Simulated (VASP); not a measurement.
# MnV (Pm-3m) in VASP: further runs

Runs on MnV. Level: PBEsol. Tasks: single point.

Program: VASP 6.6.1. These are calculated values, not measurements. Logs are shortened: lines on timing, memory, paths and dates and some standing lists are left out, and cuts for length are marked.

## (1) The cell of the first run

The structure is cubic, space group Pm-3m (No. 221). Conventional cell: a = 2.900 Å, b = 2.900 Å, c = 2.900 Å, α = 90.00°, β = 90.00°, γ = 90.00°. Within 3.3 Å of Mn (site symmetry m-3m) lie 8 V at 2.51 Å and 6 Mn at 2.90 Å. Within 3.3 Å of V (site symmetry m-3m) lie 8 Mn at 2.51 Å and 6 V at 2.90 Å.

## (2) Single point, PBEsol, collinear spin, ferromagnetic start

INCAR reads:

```
SYSTEM = MnV
PREC     = Accurate       ! precision mode
ENCUT    = 500            ! plane-wave cutoff, eV
EDIFF    = 1E-6           ! SCF threshold, eV
ISMEAR   = 1              ! smearing method
SIGMA    = 0.1            ! smearing width, eV
LREAL    = .FALSE.        ! projectors in reciprocal space
LASPH    = .TRUE.         ! aspherical terms in the spheres
NELM     = 200            ! most SCF steps
ALGO     = Normal         ! electronic algorithm
ISIF     = 2              ! what is computed and relaxed
LWAVE    = .FALSE.        ! write WAVECAR
LCHARG   = .FALSE.        ! write CHGCAR
ISPIN    = 2              ! spin polarisation
MAGMOM   = 4 1.5          ! initial moments
LORBIT   = 11             ! projections on sites
LMAXMIX  = 4              ! l up to which the mixer works
GGA      = PS             ! functional
NBANDS   = 24             ! bands
GGA_COMPAT= .FALSE.
```

KPOINTS reads:

```
Automatic mesh
0
G
  7 7 7
  0 0 0
```

POSCAR reads:

```
MnV
1.0
    2.9000000000      0.0000000000      0.0000000000
    0.0000000000      2.9000000000      0.0000000000
    0.0000000000      0.0000000000      2.9000000000
Mn V
1 1
Direct
    0.0000000000      0.0000000000      0.0000000000
    0.5000000000      0.5000000000      0.5000000000
```

Potentials or basis: VASP PAW PBE potentials, release 64 (Mn_pv, V_sv).

On the command line:

```console
$ cat potpaw_PBE.64/Mn_pv/POTCAR potpaw_PBE.64/V_sv/POTCAR > POTCAR
$ mpirun -np 1 vasp_std > vasp.out
```

OUTCAR:

```text
SYSTEM = MnV
   PREC = Accurate
   ENCUT = 500
   EDIFF = 1E-6
   ISMEAR = 1
   LREAL = .FALSE.
   LASPH = .TRUE.
   NELM = 200
   ISIF = 2
   ISPIN = 2
   LORBIT = 11
   GGA = PS

 ion  position               nearest neighbor table
   1  0.000  0.000  0.000-   2 2.51   2 2.51   2 2.51   2 2.51   2 2.51   2 2.51   2 2.51   2 2.51

   2  0.500  0.500  0.500-   1 2.51   1 2.51   1 2.51   1 2.51   1 2.51   1 2.51   1 2.51   1 2.51

  LATTYP: Found a simple cubic cell.
 ALAT       =     2.9000000000

  Lattice vectors:

 A1 = (   2.9000000000,   0.0000000000,   0.0000000000)
 A2 = (   0.0000000000,   2.9000000000,   0.0000000000)
 A3 = (   0.0000000000,   0.0000000000,   2.9000000000)

Analysis of symmetry for initial positions (statically):
=====================================================================
 Subroutine PRICEL returns:
 Original cell was already a primitive cell.

 Routine SETGRP: Setting up the symmetry group for a
 simple cubic supercell.

 Subroutine GETGRP returns: Found 48 space group operations
 (whereof 48 operations were pure point group operations)
 out of a pool of 48 trial point group operations.

The static configuration has the point symmetry O_h .

Analysis of symmetry for dynamics (positions and initial velocities):
=====================================================================
 Subroutine PRICEL returns:
 Original cell was already a primitive cell.

 Routine SETGRP: Setting up the symmetry group for a
 simple cubic supercell.

 Subroutine GETGRP returns: Found 48 space group operations
 (whereof 48 operations were pure point group operations)
 out of a pool of 48 trial point group operations.

The dynamic configuration has the point symmetry O_h .

Analysis of structural, dynamic, and magnetic symmetry:
=====================================================================
 Subroutine PRICEL returns:
 Original cell was already a primitive cell.

 Routine SETGRP: Setting up the symmetry group for a
 simple cubic supercell.

 Subroutine GETGRP returns: Found 48 space group operations
 (whereof 48 operations were pure point group operations)
 out of a pool of 48 trial point group operations.

The overall configuration has the point symmetry O_h .

 Subroutine INISYM returns: Found 48 space group operations
 (whereof 48 operations are pure point group operations),
 and found     1 'primitive' translations

----------------------------------------------------------------------------------------

                                     Primitive cell

  volume of cell :      24.3890

  direct lattice vectors                    reciprocal lattice vectors
     2.900000000  0.000000000  0.000000000     0.344827586  0.000000000  0.000000000
     0.000000000  2.900000000  0.000000000     0.000000000  0.344827586  0.000000000
     0.000000000  0.000000000  2.900000000     0.000000000  0.000000000  0.344827586

  length of vectors
     2.900000000  2.900000000  2.900000000     0.344827586  0.344827586  0.344827586

  position of ions in fractional coordinates (direct lattice)
     0.000000000  0.000000000  0.000000000
     0.500000000  0.500000000  0.500000000

  ion indices of the primitive-cell ions
   primitive index   ion index
                 1           1
                 2           2

----------------------------------------------------------------------------------------

 KPOINTS: Automatic mesh

Automatic generation of k-mesh.
 Grid dimensions read from file:
 generate k-points for:    7    7    7

 Generating k-lattice:

  Cartesian coordinates                     Fractional coordinates (reciprocal lattice)
     0.049261084  0.000000000  0.000000000     0.142857143  0.000000000  0.000000000
     0.000000000  0.049261084  0.000000000     0.000000000  0.142857143  0.000000000
     0.000000000  0.000000000  0.049261084     0.000000000  0.000000000  0.142857143

  Length of vectors
     0.049261084  0.049261084  0.049261084

  Shift w.r.t. Gamma in fractional coordinates (k-lattice)
     0.000000000  0.000000000  0.000000000

 Subroutine IBZKPT returns following result:
 ===========================================

 Found     20 irreducible k-points:

 Following reciprocal coordinates:
            Coordinates               Weight
  0.000000  0.000000  0.000000      1.000000
  0.142857  0.000000  0.000000      6.000000
  0.285714  0.000000  0.000000      6.000000
  0.428571  0.000000  0.000000      6.000000
  0.142857  0.142857  0.000000     12.000000
  0.285714  0.142857  0.000000     24.000000
[... 12 lines left out ...]
  0.428571  0.428571  0.285714     24.000000
  0.428571  0.428571  0.428571      8.000000
   k-points           NKPTS =     20   k-points in BZ     NKDIM =     20   number of bands    NBANDS=     24
   number of dos      NEDOS =    301   number of ions     NIONS =      2
   total plane-waves  NPLWV =  13824
   dimension x,y,z NGX =    24 NGY =   24 NGZ =   24
   dimension x,y,z NGXF=    48 NGYF=   48 NGZF=   48
   ions per type =               1   1
   NGX,Y,Z   is equivalent  to a cutoff of  13.76, 13.76, 13.76 a.u.
   NGXF,Y,Z  is equivalent  to a cutoff of  27.52, 27.52, 27.52 a.u.
 SYSTEM =  MnV
   PREC   = accura    normal or accurate (medium, high low for compatibility)
   ISTART =      0    job   : 0-new  1-cont  2-samecut
   ICHARG =      2    charge: 1-file 2-atom 10-const
   ISPIN  =      2    spin polarized calculation?
   LNONCOLLINEAR =      F non collinear calculations
   LSORBIT =      F    spin-orbit coupling
   LASPH  =      T    aspherical Exc in radial PAW
   ENCUT  =  500.0 eV  36.75 Ry    6.06 a.u.   5.29  5.29  5.29*2*pi/ulx,y,z
   NELM   =    200;   NELMIN=  2; NELMDL= -5     # of ELM steps
   EDIFF  = 0.1E-05   stopping-criterion for ELM
   LREAL  =      F    real-space projection
   EDIFFG = 0.1E-04   stopping-criterion for IOM
   NSW    =      0    number of steps for IOM
   IBRION =     -1    ionic relax: 0-MD 1-quasi-New 2-CG
   NFREE  =      0    steps in history (QN), initial steepest desc. (CG)
   ISIF   =      2    stress and relaxation
   ISYM   =      2    0-nonsym 1-usesym 2-fastsym
   POTIM  = 0.5000    time-step for ionic-motion
   TEBEG  =    0.0;   TEEND  =   0.0 temperature during run
   PSTRESS=    0.0 pullay stress
   NELECT =      26.0000    total number of electrons
   NUPDOWN=      -1.0000    fix difference up-down
   EMIN   =  10.00;   EMAX   =-10.00  energy-range for DOS
   EFERMI =   0.00;   METHOD = LEGACY
   ISMEAR =     1;   SIGMA  =   0.10  broadening in eV -4-tet -1-fermi 0-gaus
   EFERMI_NEDOS =   21; number of points for ismear=-14 and -15
   IALGO  =     38    algorithm
   IMIX   =      4    mixing-type and parameters
     AMIX     =   0.40;   BMIX     =  1.00
     AMIX_MAG =   1.60;   BMIX_MAG =  1.00
  volume/ion in A,a.u.               =      12.19        82.29
  Fermi-wavevector in a.u.,A,eV,Ry     =   1.672379  3.160337 38.053459  2.796850
  Thomas-Fermi vector in A             =   2.757536
   LORBIT       =     11    0 simple, 1 ext, 2 COOP (PROOUT), +10 PAW based schemes
   GGA     = PS    functional components
   LHFCALC =     F    Hartree Fock is set to
   AEXX    =    0.0000 exact exchange contribution
   IVDW    =     0    specifies the selected vdW correction
   LEPSILON=     F    determine dielectric tensor
   LRPA    =     F    only Hartree local field effects (RPA)
 spin polarized calculation
 Methfessel and Paxton  Order N= 1 SIGMA  =   0.10
  energy-cutoff  :      500.00
  volume of cell :       24.39
 maximum number of plane-waves:       639
 NGX is ok and might be reduce to    24
   NGX = 11   NGY = 11   NGZ = 11

 number of electron      25.9999997 magnetization      -0.0017470

 number of electron      25.9999997 magnetization       0.0006938

 Free energy of the ion-electron system (eV)
  ---------------------------------------------------
  ext. energy  EPLUGINS =         0.00000000
  ---------------------------------------------------
  free energy    TOTEN  =       -19.88408145 eV

  energy without entropy =      -19.88233309  energy(sigma->0) =      -19.88349866

 E-fermi :  10.0883     XC(G=0): -13.5406

 val. band max:        9.9160189960   @ k =   0.4286   0.4286   0.0000
 cond. band min:      10.0937407470   @ k =   0.4286   0.1429   0.0000
 fundamental gap:      0.1777217510
 Fermi energy:        10.0883415988

 spin component 1

 k-point     1 :       0.0000    0.0000    0.0000
  band No.  band energies     occupation
      1     -54.0444      1.00000
      2     -37.6708      1.00000
      3     -37.6708      1.00000
      4     -37.6708      1.00000
      5     -27.8626      1.00000
      6     -27.8626      1.00000
[... 16 lines left out ...]
     23      26.8583      0.00000
     24      31.8727      0.00000
[... 489 lines left out ...]
      1     -53.9772      1.00000
      2     -37.7348      1.00000
      3     -37.7334      1.00000
      4     -37.7334      1.00000
      5     -28.0459      1.00000
      6     -28.0459      1.00000
[... 16 lines left out ...]
     23      21.4878      0.00000
     24      22.5619      0.00000
 Fermi energy:        10.0883415988

 spin component 2

 k-point     1 :       0.0000    0.0000    0.0000
  band No.  band energies     occupation
      1     -54.0454      1.00000
      2     -37.6689      1.00000
      3     -37.6689      1.00000
      4     -37.6689      1.00000
      5     -27.8636      1.00000
      6     -27.8636      1.00000
[... 16 lines left out ...]
     23      26.8584      0.00000
     24      31.8724      0.00000
[... 490 lines left out ...]
      2     -37.7328      1.00000
      3     -37.7314      1.00000
      4     -37.7314      1.00000
      5     -28.0469      1.00000
      6     -28.0469      1.00000
[... 16 lines left out ...]
     23      21.4877      0.00000
     24      22.5620      0.00000

------------------------ aborting loop because EDIFF is reached ----------------------------------------

  FORCE on cell =-STRESS in cart. coord.  units (eV):
  Direction    XX          YY          ZZ          XY          YZ          ZX
  --------------------------------------------------------------------------------------
  -------------------------------------------------------------------------------------
  Total       -2.2677016     -2.2677016     -2.2677016      0.0000000      0.0000000     -0.0000000
  in kB     -148.9712620   -148.9712620   -148.9712620      0.0000000      0.0000000     -0.0000000
  external PRESSURE =    -148.9712620 kB  Pullay stress =       0.0000000 kB

 VOLUME and BASIS-vectors are now :
 -----------------------------------------------------------------------------
  energy-cutoff  :      500.00
  volume of cell :       24.39
      direct lattice vectors                 reciprocal lattice vectors
     2.900000000  0.000000000  0.000000000     0.344827586  0.000000000  0.000000000
     0.000000000  2.900000000  0.000000000     0.000000000  0.344827586  0.000000000
     0.000000000  0.000000000  2.900000000     0.000000000  0.000000000  0.344827586

 POSITION                                       TOTAL-FORCE (eV/Angst)
 -----------------------------------------------------------------------------------
      0.00000      0.00000      0.00000         0.000000      0.000000      0.000000
      1.45000      1.45000      1.45000         0.000000      0.000000      0.000000
 -----------------------------------------------------------------------------------
    total drift:                                0.000000      0.000000     -0.000000

  FREE ENERGIE OF THE ION-ELECTRON SYSTEM (eV)
  ---------------------------------------------------
  free  energy   TOTEN  =       -19.8840814480 eV

  energy  without entropy=      -19.8823330906  energy(sigma->0) =      -19.88349866

 total charge

# of ion       s       p       d       tot
------------------------------------------
    1        0.406   6.358   5.159  11.923
    2        2.345   6.279   3.006  11.630
--------------------------------------------------
tot          2.751  12.637   8.165  23.553

 magnetization (x)

# of ion       s       p       d       tot
------------------------------------------
    1        0.000  -0.000   0.002   0.002
    2       -0.000  -0.000  -0.001  -0.001
--------------------------------------------------
tot         -0.000  -0.000   0.001   0.001
```

Run time: 22 s. Hardware: 1 thread of Intel Xeon Platinum 8488C (Sapphire Rapids), shared host; peak memory 0.15 GiB.

What came out:

| Property | Result |
| --- | --- |
| Free energy | -19.8841 eV |
| Pressure | -14.9 GPa |
| Band gap on the k mesh | zero (filled and empty bands overlap) |
| Net moment | 0.00 μB per cell |
| Valence electrons inside the program's atomic spheres | Mn 11.92; V 11.63 |

Levels at points of the mesh, in eV from the Fermi level:
Spin up:
| k point | band 11 | band 12 | band 13 | band 14 | band 15 | band 16 |
| --- | --- | --- | --- | --- | --- | --- |
| (0.00, 0.00, 0.00) | -0.84 | -0.84 | -0.84 | 1.15 | 1.15 | 2.58 |
Spin down:
| k point | band 11 | band 12 | band 13 | band 14 | band 15 | band 16 |
| --- | --- | --- | --- | --- | --- | --- |
| (0.00, 0.00, 0.00) | -0.84 | -0.84 | -0.84 | 1.15 | 1.15 | 2.58 |

Caveat: the cell stands under tension; the PAW data sets were made with another functional, which shifts forces and pressure a little.

## (3) Single point, PBEsol, collinear spin, ferromagnetic start

INCAR reads:

```
SYSTEM = MnV
  ALGO = Normal
  EDIFF = 1E-6
  ENCUT = 500
  GGA = PS
  GGA_COMPAT = .False.
  ISIF = 2
  ISMEAR = 1
  ISPIN = 2
  LASPH = .True.
  LCHARG = .True.
  LELF = .True.
  LMAXMIX = 4
  LORBIT = 11
  LREAL = .False.
  LVHAR = .True.
  LWAVE = .False.
  MAGMOM = 4 1.5
  NBANDS = 24
  NELM = 200
  PREC = Accurate
  SIGMA = 0.05
```

KPOINTS reads:

```
k-points
0
Gamma
  7 7 7
  0 0 0
```

POSCAR is that of step 2.

Potentials or basis: VASP PAW PBE potentials, release 64 (Mn_pv, V_sv).

On the command line:

```console
$ cat potpaw_PBE.64/Mn_pv/POTCAR potpaw_PBE.64/V_sv/POTCAR > POTCAR
$ mpirun -np 1 vasp_std > vasp.out
```

It took 27 s on 1 thread of Intel Xeon Platinum 8488C (Sapphire Rapids), shared host; peak memory 0.16 GiB.

The run converged. Its results:

```yaml
Free_energy: -19.8833 eV
Pressure: -14.9 GPa
Net_moment: 0.07 μB per cell
Site_moments: Mn +0.13; V -0.05 μB
Valence_electrons_inside_the_program's_atomic_spheres: Mn 11.92; V 11.63
```

Levels at points of the mesh, in eV from the Fermi level:
Spin up:
| k point | band 11 | band 12 | band 13 | band 14 | band 15 | band 16 |
| --- | --- | --- | --- | --- | --- | --- |
| (0.00, 0.00, 0.00) | -0.87 | -0.87 | -0.87 | 1.13 | 1.13 | 2.58 |
Spin down:
| k point | band 10 | band 11 | band 12 | band 13 | band 14 | band 15 | band 16 | band 17 |
| --- | --- | --- | --- | --- | --- | --- | --- | --- |
| (0.00, 0.00, 0.00) | -3.97 | -0.80 | -0.80 | -0.80 | 1.17 | 1.17 | 2.59 | 2.59 |

Caveat: the cell stands under tension; the PAW data sets were made with another functional, which shifts forces and pressure a little.
